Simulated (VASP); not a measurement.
# ScAg3 (Fm-3m) in VASP: further runs

The runs below take ScAg3 through single point, with LDA, BLYP, PBEsol.

Program: VASP 6.6.1. These are calculated values, not measurements. Logs are shortened: lines on timing, memory, paths and dates and some standing lists are left out, and cuts for length are marked.

**1. The cell of the first run**

The structure is cubic, space group Fm-3m (No. 225). Conventional cell: a = 6.640 Å, b = 6.640 Å, c = 6.640 Å, α = 90.00°, β = 90.00°, γ = 90.00°. Within 3.8 Å of Sc (site symmetry m-3m) lie 14 Ag at 2.88 to 3.32 Å. Within 3.8 Å of Ag (site symmetry -43m) lie 4 Sc at 2.88 Å and 10 Ag at 2.88 to 3.32 Å. Ag (site symmetry m-3m) has 8 Ag at 2.88 Å and 6 Sc at 3.32 Å within 3.8 Å.

**2. Single point, LDA**

File INCAR:

```
SYSTEM = ScAg3
  PREC = Accurate
  ENCUT = 500
  EDIFF = 1E-6
  ISMEAR = -1
  SIGMA = 0.05
  LREAL = .FALSE.
  LASPH = .TRUE.
  NELM = 120
  ALGO = Normal
  ISIF = 2
  LWAVE = .FALSE.
  LCHARG = .FALSE.
  GGA = CA
  NBANDS = 30
  GGA_COMPAT = .FALSE.
```

File KPOINTS:

```
Automatic mesh
0
G
  7 7 7
  0 0 0
```

File POSCAR:

```
ScAg3
1.0
    0.0000000000      3.3198770000      3.3198770000
    3.3198770000      0.0000000000      3.3198770000
    3.3198770000      3.3198770000      0.0000000000
Sc Ag
1 3
Direct
    0.0000000000      0.0000000000      0.0000000000
    0.2500000000      0.2500000000      0.2500000000
    0.7500000000      0.7500000000      0.7500000000
    0.5000000000      0.5000000000      0.5000000000
```

Potentials or basis: VASP PAW LDA potentials, release 64 (Sc_sv, Ag).

Launch:

```
cat potpaw_LDA.64/Sc_sv/POTCAR potpaw_LDA.64/Ag/POTCAR > POTCAR
mpirun -np 1 vasp_std > vasp.out
```

OUTCAR:

```text
SYSTEM = ScAg3
   PREC = Accurate
   ENCUT = 500
   EDIFF = 1E-6
   ISMEAR = -1
   LREAL = .FALSE.
   LASPH = .TRUE.
   NELM = 120
   ISIF = 2
   GGA = CA

 ion  position               nearest neighbor table
   1  0.000  0.000  0.000-   3 2.88   3 2.88   3 2.88   2 2.88   3 2.88   2 2.88   2 2.88   2 2.88
                             4 3.32   4 3.32   4 3.32   4 3.32   4 3.32   4 3.32
   2  0.250  0.250  0.250-   1 2.88   1 2.88   1 2.88   1 2.88   4 2.88   4 2.88   4 2.88   4 2.88
                             3 3.32   3 3.32   3 3.32   3 3.32   3 3.32   3 3.32
   3  0.750  0.750  0.750-   4 2.88   4 2.88   4 2.88   1 2.88   4 2.88   1 2.88   1 2.88   1 2.88
                             2 3.32   2 3.32   2 3.32   2 3.32   2 3.32   2 3.32
   4  0.500  0.500  0.500-   2 2.88   2 2.88   2 2.88   2 2.88   3 2.88   3 2.88   3 2.88   3 2.88
                             1 3.32   1 3.32   1 3.32   1 3.32   1 3.32   1 3.32

  LATTYP: Found a face centered cubic cell.
 ALAT       =     6.6397540000

  Lattice vectors:

 A1 = (   0.0000000000,   3.3198770000,   3.3198770000)
 A2 = (   3.3198770000,   0.0000000000,   3.3198770000)
 A3 = (   3.3198770000,   3.3198770000,   0.0000000000)

Analysis of symmetry for initial positions (statically):
=====================================================================
 Subroutine PRICEL returns:
 Original cell was already a primitive cell.

 Routine SETGRP: Setting up the symmetry group for a
 face centered cubic supercell.

 Subroutine GETGRP returns: Found 48 space group operations
 (whereof 48 operations were pure point group operations)
 out of a pool of 48 trial point group operations.

The static configuration has the point symmetry O_h .

Analysis of symmetry for dynamics (positions and initial velocities):
=====================================================================
 Subroutine PRICEL returns:
 Original cell was already a primitive cell.

 Routine SETGRP: Setting up the symmetry group for a
 face centered cubic supercell.

 Subroutine GETGRP returns: Found 48 space group operations
 (whereof 48 operations were pure point group operations)
 out of a pool of 48 trial point group operations.

The dynamic configuration has the point symmetry O_h .

 Subroutine INISYM returns: Found 48 space group operations
 (whereof 48 operations are pure point group operations),
 and found     1 'primitive' translations

----------------------------------------------------------------------------------------

                                     Primitive cell

  volume of cell :      73.1806

  direct lattice vectors                    reciprocal lattice vectors
     0.000000000  3.319877000  3.319877000    -0.150607989  0.150607989  0.150607989
     3.319877000  0.000000000  3.319877000     0.150607989 -0.150607989  0.150607989
     3.319877000  3.319877000  0.000000000     0.150607989  0.150607989 -0.150607989

  length of vectors
     4.695015079  4.695015079  4.695015079     0.260860690  0.260860690  0.260860690

  position of ions in fractional coordinates (direct lattice)
     0.000000000  0.000000000  0.000000000
     0.250000000  0.250000000  0.250000000
     0.750000000  0.750000000  0.750000000
     0.500000000  0.500000000  0.500000000

  ion indices of the primitive-cell ions
   primitive index   ion index
                 1           1
                 2           2
                 3           3
                 4           4

----------------------------------------------------------------------------------------

 KPOINTS: Automatic mesh

Automatic generation of k-mesh.
 Grid dimensions read from file:
 generate k-points for:    7    7    7

 Generating k-lattice:

  Cartesian coordinates                     Fractional coordinates (reciprocal lattice)
    -0.021515427  0.021515427  0.021515427     0.142857143  0.000000000  0.000000000
     0.021515427 -0.021515427  0.021515427     0.000000000  0.142857143  0.000000000
     0.021515427  0.021515427 -0.021515427     0.000000000  0.000000000  0.142857143

  Length of vectors
     0.037265813  0.037265813  0.037265813

  Shift w.r.t. Gamma in fractional coordinates (k-lattice)
     0.000000000  0.000000000  0.000000000

 Subroutine IBZKPT returns following result:
 ===========================================

 Found     20 irreducible k-points:

 Following reciprocal coordinates:
            Coordinates               Weight
  0.000000  0.000000  0.000000      1.000000
  0.142857  0.000000  0.000000      8.000000
  0.285714  0.000000  0.000000      8.000000
  0.428571  0.000000  0.000000      8.000000
  0.142857  0.142857  0.000000      6.000000
  0.285714  0.142857  0.000000     24.000000
[... 12 lines left out ...]
 -0.428571  0.428571  0.142857     24.000000
 -0.285714  0.428571  0.142857     24.000000
   k-points           NKPTS =     20   k-points in BZ     NKDIM =     20   number of bands    NBANDS=     30
   number of dos      NEDOS =    301   number of ions     NIONS =      4
   total plane-waves  NPLWV =  46656
   dimension x,y,z NGX =    36 NGY =   36 NGZ =   36
   dimension x,y,z NGXF=    72 NGYF=   72 NGZF=   72
   ions per type =               1   3
   NGX,Y,Z   is equivalent  to a cutoff of  12.75, 12.75, 12.75 a.u.
   NGXF,Y,Z  is equivalent  to a cutoff of  25.49, 25.49, 25.49 a.u.
 SYSTEM =  ScAg3
   PREC   = accura    normal or accurate (medium, high low for compatibility)
   ISTART =      0    job   : 0-new  1-cont  2-samecut
   ICHARG =      2    charge: 1-file 2-atom 10-const
   ISPIN  =      1    spin polarized calculation?
   LNONCOLLINEAR =      F non collinear calculations
   LSORBIT =      F    spin-orbit coupling
   LASPH  =      T    aspherical Exc in radial PAW
   ENCUT  =  500.0 eV  36.75 Ry    6.06 a.u.   8.56  8.56  8.56*2*pi/ulx,y,z
   NELM   =    120;   NELMIN=  2; NELMDL= -5     # of ELM steps
   EDIFF  = 0.1E-05   stopping-criterion for ELM
   LREAL  =      F    real-space projection
   EDIFFG = 0.1E-04   stopping-criterion for IOM
   NSW    =      0    number of steps for IOM
   IBRION =     -1    ionic relax: 0-MD 1-quasi-New 2-CG
   NFREE  =      0    steps in history (QN), initial steepest desc. (CG)
   ISIF   =      2    stress and relaxation
   ISYM   =      2    0-nonsym 1-usesym 2-fastsym
   POTIM  = 0.5000    time-step for ionic-motion
   TEBEG  =    0.0;   TEEND  =   0.0 temperature during run
   PSTRESS=    0.0 pullay stress
   NELECT =      44.0000    total number of electrons
   NUPDOWN=      -1.0000    fix difference up-down
   EMIN   =  10.00;   EMAX   =-10.00  energy-range for DOS
   EFERMI =   0.00;   METHOD = LEGACY
   ISMEAR =    -1;   SIGMA  =   0.05  broadening in eV -4-tet -1-fermi 0-gaus
   EFERMI_NEDOS =   21; number of points for ismear=-14 and -15
   IALGO  =     38    algorithm
   IMIX   =      4    mixing-type and parameters
     AMIX     =   0.40;   BMIX     =  1.00
     AMIX_MAG =   1.60;   BMIX_MAG =  1.00
  volume/ion in A,a.u.               =      18.30       123.46
  Fermi-wavevector in a.u.,A,eV,Ry     =   1.381742  2.611114 25.976405  1.909212
  Thomas-Fermi vector in A             =   2.506498
   LORBIT       =      0    0 simple, 1 ext, 2 COOP (PROOUT), +10 PAW based schemes
   GGA     = CA    functional components
   LHFCALC =     F    Hartree Fock is set to
   AEXX    =    0.0000 exact exchange contribution
   IVDW    =     0    specifies the selected vdW correction
   LEPSILON=     F    determine dielectric tensor
   LRPA    =     F    only Hartree local field effects (RPA)
 non-spin polarized calculation
  energy-cutoff  :      500.00
  volume of cell :       73.18
 maximum number of plane-waves:      1875
 NGX is ok and might be reduce to    36
   NGX = 17   NGY = 17   NGZ = 17

 number of electron      44.0000015 magnetization

 Free energy of the ion-electron system (eV)
  ---------------------------------------------------
  ext. energy  EPLUGINS =         0.00000000
  ---------------------------------------------------
  free energy    TOTEN  =       -18.83763071 eV

  energy without entropy =      -18.81066795  energy(sigma->0) =      -18.82414933

 E-fermi :   7.2141     XC(G=0): -12.0068

 val. band max:        7.1859121505   @ k =   0.4286   0.2857   0.0000
 cond. band min:       7.2203214325   @ k =  -0.4286   0.4286   0.0000
 fundamental gap:      0.0344092820
 Fermi energy:         7.2140680808

 k-point     1 :       0.0000    0.0000    0.0000
  band No.  band energies     occupation
      1     -42.3198      2.00000
      2     -21.2844      2.00000
      3     -21.2844      2.00000
      4     -21.2844      2.00000
      5      -0.1905      2.00000
      6       1.1009      2.00000
[... 22 lines left out ...]
     29      12.9546      0.00000
     30      13.8595      0.00000

 k-point     2 :       0.1429    0.0000    0.0000
  band No.  band energies     occupation
      1     -42.3197      2.00000
      2     -21.2858      2.00000
      3     -21.2845      2.00000
      4     -21.2845      2.00000
      5       0.0505      2.00000
      6       1.1941      2.00000
[... 22 lines left out ...]
     29      12.9514      0.00000
     30      13.4318      0.00000

 k-point     3 :       0.2857    0.0000    0.0000
  band No.  band energies     occupation
      1     -42.3195      2.00000
      2     -21.2888      2.00000
      3     -21.2848      2.00000
      4     -21.2848      2.00000
      5       0.6991      2.00000
      6       1.4452      2.00000
[... 22 lines left out ...]
     29      12.6574      0.00000
     30      13.3331      0.00000

 k-point     4 :       0.4286    0.0000    0.0000
  band No.  band energies     occupation
      1     -42.3194      2.00000
      2     -21.2912      2.00000
      3     -21.2850      2.00000
      4     -21.2850      2.00000
      5       1.4433      2.00000
      6       1.6470      2.00000
[... 22 lines left out ...]
     29      12.2558      0.00000
     30      13.2804      0.00000

 k-point     5 :       0.1429    0.1429    0.0000
  band No.  band energies     occupation
      1     -42.3197      2.00000
      2     -21.2861      2.00000
      3     -21.2846      2.00000
      4     -21.2846      2.00000
      5       0.1305      2.00000
      6       1.2029      2.00000
[... 22 lines left out ...]
     29      12.0804      0.00000
     30      13.1070      0.00000
[... 394 lines left out ...]
     29      13.2994      0.00000
     30      13.3643      0.00000

 k-point    18 :      -0.4286    0.2857    0.1429
  band No.  band energies     occupation
      1     -42.3192      2.00000
      2     -21.2900      2.00000
      3     -21.2871      2.00000
      4     -21.2853      2.00000
      5       1.3626      2.00000
      6       1.4016      2.00000
[... 22 lines left out ...]
     29      13.1083      0.00000
     30      14.1913      0.00000

 k-point    19 :      -0.4286    0.4286    0.1429
  band No.  band energies     occupation
      1     -42.3192      2.00000
      2     -21.2907      2.00000
      3     -21.2866      2.00000
      4     -21.2856      2.00000
      5       1.1818      2.00000
      6       1.2699      2.00000
[... 22 lines left out ...]
     29      13.3275      0.00000
     30      13.4089      0.00000

 k-point    20 :      -0.2857    0.4286    0.1429
  band No.  band energies     occupation
      1     -42.3192      2.00000
      2     -21.2893      2.00000
      3     -21.2883      2.00000
      4     -21.2856      2.00000
      5       1.2765      2.00000
      6       1.3735      2.00000
[... 22 lines left out ...]
     29      13.4183      0.00000
     30      15.2250      0.00000

------------------------ aborting loop because EDIFF is reached ----------------------------------------

  FORCE on cell =-STRESS in cart. coord.  units (eV):
  Direction    XX          YY          ZZ          XY          YZ          ZX
  --------------------------------------------------------------------------------------
  -------------------------------------------------------------------------------------
  Total       -3.1904550     -3.1904550     -3.1904550     -0.0000000     -0.0000000      0.0000000
  in kB      -69.8501323    -69.8501323    -69.8501323     -0.0000000     -0.0000000      0.0000000
  external PRESSURE =     -69.8501323 kB  Pullay stress =       0.0000000 kB

 VOLUME and BASIS-vectors are now :
 -----------------------------------------------------------------------------
  energy-cutoff  :      500.00
  volume of cell :       73.18
      direct lattice vectors                 reciprocal lattice vectors
     0.000000000  3.319877000  3.319877000    -0.150607989  0.150607989  0.150607989
     3.319877000  0.000000000  3.319877000     0.150607989 -0.150607989  0.150607989
     3.319877000  3.319877000  0.000000000     0.150607989  0.150607989 -0.150607989

 POSITION                                       TOTAL-FORCE (eV/Angst)
 -----------------------------------------------------------------------------------
      0.00000      0.00000      0.00000         0.000000     -0.000000      0.000000
      1.65994      1.65994      1.65994        -0.000000      0.000000     -0.000000
      4.97982      4.97982      4.97982         0.000000     -0.000000      0.000000
      3.31988      3.31988      3.31988         0.000000     -0.000000      0.000000
 -----------------------------------------------------------------------------------
    total drift:                                0.000000      0.000000      0.000000

  FREE ENERGIE OF THE ION-ELECTRON SYSTEM (eV)
  ---------------------------------------------------
  free  energy   TOTEN  =       -18.8376307113 eV

  energy  without entropy=      -18.8106679497  energy(sigma->0) =      -18.82414933
```

Run time: 34 s. Hardware: 1 thread of Intel Xeon Platinum 8488C (Sapphire Rapids), shared host; peak memory 0.19 GiB.

What came out:

```yaml
Free_energy: -18.8376 eV
Pressure: -7.0 GPa
Band_gap_on_the_k_mesh: zero (bands 22 and 23 overlap by 1.25 eV)
```

Caveat: the cell stands under tension.

**3. Single point, BLYP**

File INCAR:

```
SYSTEM = ScAg3
AGGAC    = 1.0          
AGGAX    = 1.0          
ALDAC    = 0.0          
ALDAX    = 1.0          
ALGO     = Normal         ! electronic algorithm
EDIFF    = 1E-6           ! SCF threshold, eV
ENCUT    = 500            ! plane-wave cutoff, eV
GGA      = B5             ! functional
GGA_COMPAT= .False.      
ISIF     = 2              ! what is computed and relaxed
ISMEAR   = -1             ! smearing method
LASPH    = .True.         ! aspherical terms in the spheres
LCHARG   = .False.        ! write CHGCAR
LREAL    = .False.        ! projectors in reciprocal space
LWAVE    = .False.        ! write WAVECAR
NBANDS   = 30             ! bands
NELM     = 120            ! most SCF steps
PREC     = Accurate       ! precision mode
SIGMA    = 0.05           ! smearing width, eV
```

File KPOINTS:

```
k-points
0
Gamma
  7 7 7
  0 0 0
```

POSCAR is that of step 2.

Potentials or basis: VASP PAW PBE potentials, release 64 (Sc_sv, Ag).

Launch:

```
cat potpaw_PBE.64/Sc_sv/POTCAR potpaw_PBE.64/Ag/POTCAR > POTCAR
mpirun -np 1 vasp_std > vasp.out
```

OUTCAR:

```text
SYSTEM = ScAg3
   EDIFF = 1E-6
   ENCUT = 500
   GGA = B5
   ISIF = 2
   ISMEAR = -1
   LASPH = .True.
   LREAL = .False.
   NELM = 120
   PREC = Accurate

 ion  position               nearest neighbor table
   1  0.000  0.000  0.000-   3 2.88   3 2.88   3 2.88   2 2.88   3 2.88   2 2.88   2 2.88   2 2.88
                             4 3.32   4 3.32   4 3.32   4 3.32   4 3.32   4 3.32
   2  0.250  0.250  0.250-   1 2.88   1 2.88   1 2.88   1 2.88   4 2.88   4 2.88   4 2.88   4 2.88
                             3 3.32   3 3.32   3 3.32   3 3.32   3 3.32   3 3.32
   3  0.750  0.750  0.750-   4 2.88   4 2.88   4 2.88   1 2.88   4 2.88   1 2.88   1 2.88   1 2.88
                             2 3.32   2 3.32   2 3.32   2 3.32   2 3.32   2 3.32
   4  0.500  0.500  0.500-   2 2.88   2 2.88   2 2.88   2 2.88   3 2.88   3 2.88   3 2.88   3 2.88
                             1 3.32   1 3.32   1 3.32   1 3.32   1 3.32   1 3.32

  LATTYP: Found a face centered cubic cell.
 ALAT       =     6.6397540000

  Lattice vectors:

 A1 = (   0.0000000000,   3.3198770000,   3.3198770000)
 A2 = (   3.3198770000,   0.0000000000,   3.3198770000)
 A3 = (   3.3198770000,   3.3198770000,   0.0000000000)

Analysis of symmetry for initial positions (statically):
[... 174 lines left out ...]
 val. band max:        8.0420670523   @ k =   0.4286   0.2857   0.0000
 cond. band min:       8.1221999995   @ k =  -0.4286   0.2857   0.1429
 fundamental gap:      0.0801329473
 Fermi energy:         8.0547194695

 k-point     1 :       0.0000    0.0000    0.0000
  band No.  band energies     occupation
      1     -42.0450      2.00000
      2     -20.8116      2.00000
      3     -20.8116      2.00000
      4     -20.8116      2.00000
      5       0.6959      2.00000
      6       1.8069      2.00000
[... 649 lines left out ...]
     29      14.1929      0.00000
     30      16.0368      0.00000

------------------------ aborting loop because EDIFF is reached ----------------------------------------

  FORCE on cell =-STRESS in cart. coord.  units (eV):
  Direction    XX          YY          ZZ          XY          YZ          ZX
  --------------------------------------------------------------------------------------
  -------------------------------------------------------------------------------------
  Total        3.6504445      3.6504445      3.6504445     -0.0000000     -0.0000000     -0.0000000
  in kB       79.9208983     79.9208983     79.9208983     -0.0000000     -0.0000000     -0.0000000
  external PRESSURE =      79.9208983 kB  Pullay stress =       0.0000000 kB

 VOLUME and BASIS-vectors are now :
 -----------------------------------------------------------------------------
  energy-cutoff  :      500.00
  volume of cell :       73.18
      direct lattice vectors                 reciprocal lattice vectors
     0.000000000  3.319877000  3.319877000    -0.150607989  0.150607989  0.150607989
     3.319877000  0.000000000  3.319877000     0.150607989 -0.150607989  0.150607989
     3.319877000  3.319877000  0.000000000     0.150607989  0.150607989 -0.150607989

 POSITION                                       TOTAL-FORCE (eV/Angst)
 -----------------------------------------------------------------------------------
      0.00000      0.00000      0.00000        -0.000000     -0.000000      0.000000
      1.65994      1.65994      1.65994         0.000000      0.000000     -0.000000
      4.97982      4.97982      4.97982         0.000000     -0.000000      0.000000
      3.31988      3.31988      3.31988        -0.000000     -0.000000      0.000000
 -----------------------------------------------------------------------------------
    total drift:                                0.000000      0.000000      0.000000

  FREE ENERGIE OF THE ION-ELECTRON SYSTEM (eV)
  ---------------------------------------------------
  free  energy   TOTEN  =       -12.2941899918 eV

  energy  without entropy=      -12.2668338046  energy(sigma->0) =      -12.28051190
```

It took 54 s on 1 thread of Intel Xeon Platinum 8488C (Sapphire Rapids), shared host; peak memory 0.21 GiB.

What came out:

- Free energy: -12.2942 eV
- Pressure: 8.0 GPa
- Band gap on the k mesh: zero (bands 22 and 23 overlap by 1.11 eV)

Levels at points of the mesh, in eV from the Fermi level:
| k point | band 18 | band 19 | band 20 | band 21 | band 22 | band 23 | band 24 | band 25 | band 26 | band 27 |
| --- | --- | --- | --- | --- | --- | --- | --- | --- | --- | --- |
| (0.00, 0.00, 0.00) | -4.12 | -4.01 | -4.01 | 0.49 | 0.49 | 0.49 | 1.82 | 1.82 | 4.35 | 5.79 |

Caveat: the cell stands under pressure; the PAW data sets were made with another functional, which shifts forces and pressure a little.

[end of part 1 of 2]
